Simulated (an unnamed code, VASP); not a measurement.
# CoSi in two plane-wave programs

Aim: how closely do two programs agree when they are given the same cell, functional and k mesh?

Program: the unnamed code. Level of theory: plane waves, with VASP 6.6.1 beside it; single point at PBE. Results are calculated unless marked as measured.

The database entry behind the starting cell differs from later determinations by our own check (0.1 to 0.3 % short, probably kX units), so it need not match the best structure at ambient conditions.

## 1. Set-up

The structure is cubic, space group P2_13 (No. 198). Conventional cell: a = 4.438 Å, b = 4.438 Å, c = 4.438 Å, α = 90.00°, β = 90.00°, γ = 90.00°. Nearest to Co lie 7 Si at 2.28 to 2.47 Å. Si has 7 Co at 2.28 to 2.47 Å nearest. Farther neighbours are not listed.

As a file:

```cif
data_structure
_symmetry_space_group_name_H-M 'P 1'
_symmetry_Int_Tables_number 1
_cell_length_a 4.4380
_cell_length_b 4.4380
_cell_length_c 4.4380
_cell_angle_alpha 90.000
_cell_angle_beta 90.000
_cell_angle_gamma 90.000
_cell_volume 87.41
loop_
_atom_site_label
_atom_site_type_symbol
_atom_site_fract_x
_atom_site_fract_y
_atom_site_fract_z
_atom_site_occupancy
Co1 Co 0.86000 0.64000 0.36000 1
Co2 Co 0.64000 0.36000 0.86000 1
Co3 Co 0.36000 0.86000 0.64000 1
Co4 Co 0.14000 0.14000 0.14000 1
Si5 Si 0.15700 0.34300 0.65700 1
Si6 Si 0.34300 0.65700 0.15700 1
Si7 Si 0.65700 0.15700 0.34300 1
Si8 Si 0.84300 0.84300 0.84300 1
```

## 2. VASP: single point, PBE

A single point gives forces, pressure and levels at one fixed geometry, so differences don't come from the geometry; what else differs is listed under the comparison.

Lines of VASP's logs that name or quote its potential files are left out.

Input file INCAR:

```
SYSTEM = CoSi
PREC = Accurate
ENCUT = 400
EDIFF = 1E-06
NELM = 100
ISMEAR = -1
SIGMA = 0.05
LREAL = .FALSE.
ALGO = Normal
GGA = PE
NBANDS = 38
ISPIN = 2
MAGMOM = 2 2 2 2 0 0 0 0
LMAXMIX = 4
LORBIT = 11
LWAVE = .FALSE.
LCHARG = .TRUE.
ISIF = 2
LELF = .TRUE.
LVHAR = .TRUE.
```

Input file POSCAR:

```
CoSi
1.0
    4.4380000000      0.0000000000      0.0000000000
    0.0000000000      4.4380000000      0.0000000000
    0.0000000000      0.0000000000      4.4380000000
Co Si
4 4
Direct
    0.8600000000      0.6400000000      0.3600000000
    0.6400000000      0.3600000000      0.8600000000
    0.3600000000      0.8600000000      0.6400000000
    0.1400000000      0.1400000000      0.1400000000
    0.1570000000      0.3430000000      0.6570000000
    0.3430000000      0.6570000000      0.1570000000
    0.6570000000      0.1570000000      0.3430000000
    0.8430000000      0.8430000000      0.8430000000
```

Input file KPOINTS:

```
Automatic mesh
0
Gamma
6 6 6
0 0 0
```

Potentials, in the order of the species: Co and Si (PBE family, release 64).

Launch:

```console
$ mpirun -np 4 vasp_std
```

Numbers of over 12 decimals in the logs are rounded to 6 here.

Log:

```text
[banner, memory and clock lines left out]
running    4 mpi-ranks, on    1 nodes
 distrk:  each k-point on    4 cores,    1 groups
 distr:  one band on    1 cores,    4 groups

 POSCAR found type information on POSCAR CoSi
 POSCAR found :  2 types and       8 ions
 LDA part: xc-table for (Slater+PW92), standard interpolation
|                                                                             |
|           W    W    AA    RRRRR   N    N  II  N    N   GGGG   !!!           |
|           W    W   A  A   R    R  NN   N  II  NN   N  G    G  !!!           |
|           W    W  A    A  R    R  N N  N  II  N N  N  G       !!!           |
|           W WW W  AAAAAA  RRRRR   N  N N  II  N  N N  G  GGG   !            |
|           WW  WW  A    A  R   R   N   NN  II  N   NN  G    G                |
|           W    W  A    A  R    R  N    N  II  N    N   GGGG   !!!           |
|                                                                             |
|     The number of bands has been changed from the values supplied in        |
|     The orbitals not found in the WAVECAR file will be initialized with     |
|     random numbers, which is usually adequate. For correlated               |
|     calculations, however, you should redo the groundstate calculation.     |
|     I found NBANDS = 38. Now, NBANDS = 40.                                  |
|                                                                             |

 POSCAR, INCAR and KPOINTS ok, starting setup
 FFT: planning ... GRIDC
 FFT: planning ... GRID_SOFT
 FFT: planning ... GRID
 WAVECAR not read
 entering main loop
       N       E                     dE             d eps       ncg     rms          rms(c)
DAV:   1     0.309367526062E+03    0.30937E+03   -0.18296E+04  3840   0.123E+03
DAV:   2    -0.352092022443E+02   -0.34458E+03   -0.32265E+03  3880   0.300E+02
DAV:   3    -0.585513155413E+02   -0.23342E+02   -0.22162E+02  4512   0.940E+01
DAV:   4    -0.592690419589E+02   -0.71773E+00   -0.71456E+00  4608   0.156E+01
DAV:   5    -0.592962993912E+02   -0.27257E-01   -0.27251E-01  4960   0.283E+00    0.300E+01
DAV:   6    -0.673095409467E+02   -0.80132E+01   -0.79632E+01  4608   0.123E+02    0.300E+01
DAV:   7    -0.545679123052E+02    0.12742E+02   -0.40235E+01  4424   0.912E+01    0.746E+00
DAV:   8    -0.548095679890E+02   -0.24166E+00   -0.32023E+00  4456   0.873E+00    0.307E+00
DAV:   9    -0.547337124470E+02    0.75856E-01   -0.20298E-01  4992   0.529E+00    0.141E+00
DAV:  10    -0.547335385994E+02    0.17385E-03   -0.15873E-02  5136   0.894E-01    0.595E-01
DAV:  11    -0.547302507034E+02    0.32879E-02   -0.23911E-03  5064   0.407E-01    0.256E-01
DAV:  12    -0.547304105109E+02   -0.15981E-03   -0.68555E-04  4712   0.252E-01    0.126E-01
DAV:  13    -0.547304139063E+02   -0.33954E-05   -0.62948E-05  5952   0.636E-02    0.552E-02
DAV:  14    -0.547304158320E+02   -0.19257E-05   -0.17872E-05  4528   0.390E-02    0.220E-02
DAV:  15    -0.547304146996E+02    0.11324E-05   -0.12511E-06  2336   0.905E-03    0.804E-03
DAV:  16    -0.547304142223E+02    0.47737E-06   -0.73190E-07  2088   0.578E-03
   1 F= -.54730414E+02 E0= -.54723076E+02  d E =-.146769E-01  mag=    -0.0000
```

From OUTCAR (step 2):

```text
ion  position               nearest neighbor table
   1  0.860  0.640  0.360-   5 2.28   6 2.33   7 2.33   8 2.33   7 2.47   8 2.47   6 2.47   2 2.72
                             2 2.72   4 2.72   4 2.72   3 2.72   3 2.72
   2  0.640  0.360  0.860-   6 2.28   5 2.33   7 2.33   8 2.33   5 2.47   7 2.47   8 2.47   1 2.72
                             1 2.72   3 2.72   3 2.72   4 2.72   4 2.72
   3  0.360  0.860  0.640-   7 2.28   6 2.33   5 2.33   8 2.33   6 2.47   5 2.47   8 2.47   4 2.72
                             2 2.72   2 2.72   4 2.72   1 2.72   1 2.72
   4  0.140  0.140  0.140-   8 2.28   6 2.33   7 2.33   5 2.33   6 2.47   5 2.47   7 2.47   1 2.72
                             3 2.72   3 2.72   1 2.72   2 2.72   2 2.72
   5  0.157  0.343  0.657-   1 2.28   2 2.33   3 2.33   4 2.33   3 2.47   4 2.47   2 2.47   8 2.75
                             6 2.75   6 2.75   8 2.75   7 2.75   7 2.75
   6  0.343  0.657  0.157-   2 2.28   1 2.33   3 2.33   4 2.33   1 2.47   3 2.47   4 2.47   8 2.75
                             5 2.75   5 2.75   7 2.75   7 2.75   8 2.75
   7  0.657  0.157  0.343-   3 2.28   2 2.33   1 2.33   4 2.33   2 2.47   1 2.47   4 2.47   8 2.75
                             8 2.75   5 2.75   6 2.75   6 2.75   5 2.75
   8  0.843  0.843  0.843-   4 2.28   2 2.33   3 2.33   1 2.33   2 2.47   1 2.47   3 2.47   5 2.75
                             6 2.75   7 2.75   7 2.75   5 2.75   6 2.75

  LATTYP: Found a simple cubic cell.
 ALAT       =     4.4380000000

 Subroutine GETGRP returns: Found 12 space group operations
 (whereof  3 operations were pure point group operations)

The static configuration has the point symmetry C_3 .
 The point group associated with its full space group is T   .

 Found     24 irreducible k-points:

   k-points           NKPTS =     24   k-points in BZ     NKDIM =     24   number of bands    NBANDS=     40

   dimension x,y,z NGX =    30 NGY =   30 NGZ =   30
   dimension x,y,z NGXF=    60 NGYF=   60 NGZF=   60

   ENCUT  =  400.0 eV  29.40 Ry    5.42 a.u.   7.24  7.24  7.24*2*pi/ulx,y,z

   NELECT =      52.0000    total number of electrons

 k-points in reciprocal lattice and weights: Automatic mesh
   0.00000000  0.00000000  0.00000000       0.005
   0.16666667  0.00000000  0.00000000       0.028
   0.33333333  0.00000000  0.00000000       0.028
   0.50000000  0.00000000  0.00000000       0.014
   0.16666667  0.16666667  0.00000000       0.056
   0.33333333  0.16666667  0.00000000       0.056
  -0.16666667  0.33333333  0.00000000       0.056
   0.50000000  0.16666667  0.00000000       0.028
  -0.16666667  0.50000000  0.00000000       0.028
[...]
0.50000000  0.50000000  0.33333333       0.028
   0.50000000  0.50000000  0.50000000       0.005

 average (electrostatic) potential at core
       1 -76.3969       2 -76.3969       3 -76.3969       4 -76.3969       5 -77.7179
       6 -77.7179       7 -77.7179       8 -77.7179

 E-fermi :  12.0895

 spin component 1
 k-point     1 :       0.0000    0.0000    0.0000
  band No.  band energies     occupation
    ...
     23      11.2867      1.00000
     24      11.2867      1.00000
     25      12.0411      0.72462
     26      12.0411      0.72462
     27      12.0411      0.72462
     28      14.5139      0.00000
     29      14.5139      0.00000
     30      14.5139      0.00000
     31      14.9751      0.00000
     32      14.9751      0.00000
    ...

 k-point     2 :       0.1667    0.0000    0.0000
  band No.  band energies     occupation
    ...
     22      11.2369      1.00000
     23      11.2878      1.00000
     24      11.3668      1.00000
     25      11.8054      0.99661
     26      11.9647      0.92388
     27      12.4801      0.00040
     28      13.8798      0.00000
     29      14.0092      0.00000
     30      14.2968      0.00000
     31      14.4624      0.00000
    ...

 k-point     3 :       0.3333    0.0000    0.0000
  band No.  band energies     occupation
    ...
     22      11.1235      1.00000
     23      11.3144      1.00000
     24      11.3949      1.00000
     25      11.6619      0.99981
     26      11.7626      0.99855
     27      12.9150      0.00000
     28      13.4232      0.00000
     29      13.5510      0.00000
     30      13.7363      0.00000
     31      14.9183      0.00000
    ...

 k-point     4 :       0.5000    0.0000    0.0000
  band No.  band energies     occupation
    ...
     22      11.0180      1.00000
     23      11.3862      1.00000
     24      11.3862      1.00000
     25      11.5835      0.99996
     26      11.5835      0.99996
     27      13.0416      0.00000
     28      13.0416      0.00000
     29      13.5076      0.00000
     30      13.5076      0.00000
     31      16.3484      0.00000
    ...

 k-point     5 :       0.1667    0.1667    0.0000
  band No.  band energies     occupation
    ...
     22      11.1250      1.00000
     23      11.2514      1.00000
     24      11.3873      1.00000
     25      11.7110      0.99948
     26      11.9927      0.87378
     27      12.5675      0.00007
     28      13.7427      0.00000
     29      13.8394      0.00000
     30      14.2887      0.00000
     31      14.5374      0.00000
    ...

 k-point     6 :       0.3333    0.1667    0.0000
  band No.  band energies     occupation
    ...
     22      10.9851      1.00000
     23      11.2275      1.00000
     24      11.3816      1.00000
     25      11.5590      0.99998
     26      11.8086      0.99638
     27      12.9199      0.00000
     28      13.5689      0.00000
     29      13.7119      0.00000
     30      14.2027      0.00000
     31      14.6701      0.00000
    ...

  Total       -0.3403742     -0.3403742     -0.3403742      0.0000000      0.0000000      0.0000000
  in kB       -6.2388606     -6.2388606     -6.2388606      0.0000000      0.0000000      0.0000000
  external PRESSURE =      -6.2388606 kB  Pullay stress =       0.0000000 kB

  energy-cutoff  :      400.00
  volume of cell :       87.41
      direct lattice vectors                 reciprocal lattice vectors
     4.438000000  0.000000000  0.000000000     0.225326724  0.000000000  0.000000000
     0.000000000  4.438000000  0.000000000     0.000000000  0.225326724  0.000000000
     0.000000000  0.000000000  4.438000000     0.000000000  0.000000000  0.225326724

 POSITION                                       TOTAL-FORCE (eV/Angst)
 -----------------------------------------------------------------------------------
      3.81668      2.84032      1.59768        -0.156245      0.156245     -0.156245
      2.84032      1.59768      3.81668         0.156245     -0.156245     -0.156245
      1.59768      3.81668      2.84032        -0.156245     -0.156245      0.156245
      0.62132      0.62132      0.62132         0.156245      0.156245      0.156245
      0.69677      1.52223      2.91577         0.020602     -0.020602      0.020602
      1.52223      2.91577      0.69677        -0.020602      0.020602      0.020602
      2.91577      0.69677      1.52223         0.020602      0.020602     -0.020602
      3.74123      3.74123      3.74123        -0.020602     -0.020602     -0.020602
 -----------------------------------------------------------------------------------
    total drift:                                0.000000     -0.000000      0.000000

  FREE ENERGIE OF THE ION-ELECTRON SYSTEM (eV)
  ---------------------------------------------------
  free  energy   TOTEN  =       -54.7304142223 eV

  energy  without entropy=      -54.7157373139  energy(sigma->0) =      -54.72307577

 total charge
# of ion       s       p       d       tot
------------------------------------------
    1        0.434   0.616   7.561   8.611
    2        0.434   0.616   7.561   8.611
    3        0.434   0.616   7.561   8.611
    4        0.434   0.616   7.561   8.611
    5        0.728   0.881   0.000   1.609
    6        0.728   0.881   0.000   1.609
    7        0.728   0.881   0.000   1.609
    8        0.728   0.881   0.000   1.609
--------------------------------------------------
tot          4.648   5.988  30.245  40.880

 magnetization (x)
# of ion       s       p       d       tot
------------------------------------------
    1        0.000   0.000  -0.000  -0.000
    2        0.000   0.000  -0.000  -0.000
    3        0.000   0.000  -0.000  -0.000
    4        0.000   0.000  -0.000  -0.000
    5       -0.000   0.000   0.000   0.000
    6       -0.000   0.000   0.000   0.000
    7       -0.000   0.000   0.000   0.000
    8       -0.000   0.000   0.000   0.000
--------------------------------------------------
tot          0.000   0.000  -0.000  -0.000

[... 6 further parts left out ...]
```

With spin, VASP writes an ELF for each channel.

(Part 1 of 2 ends here.)

[Lines on the potential files, build, host, timing and source positions are cut from VASP's logs without a mark.]

[Logs are printed without paths, hosts, clocks, repeated set-up lines and the standing remarks that a program may print on its own settings, such as how far it seeks lower states.]

[Hosts, paths, dates, database ids (printed as entryN), source tags and the programs' standing remarks are cut or masked in the printed files.]
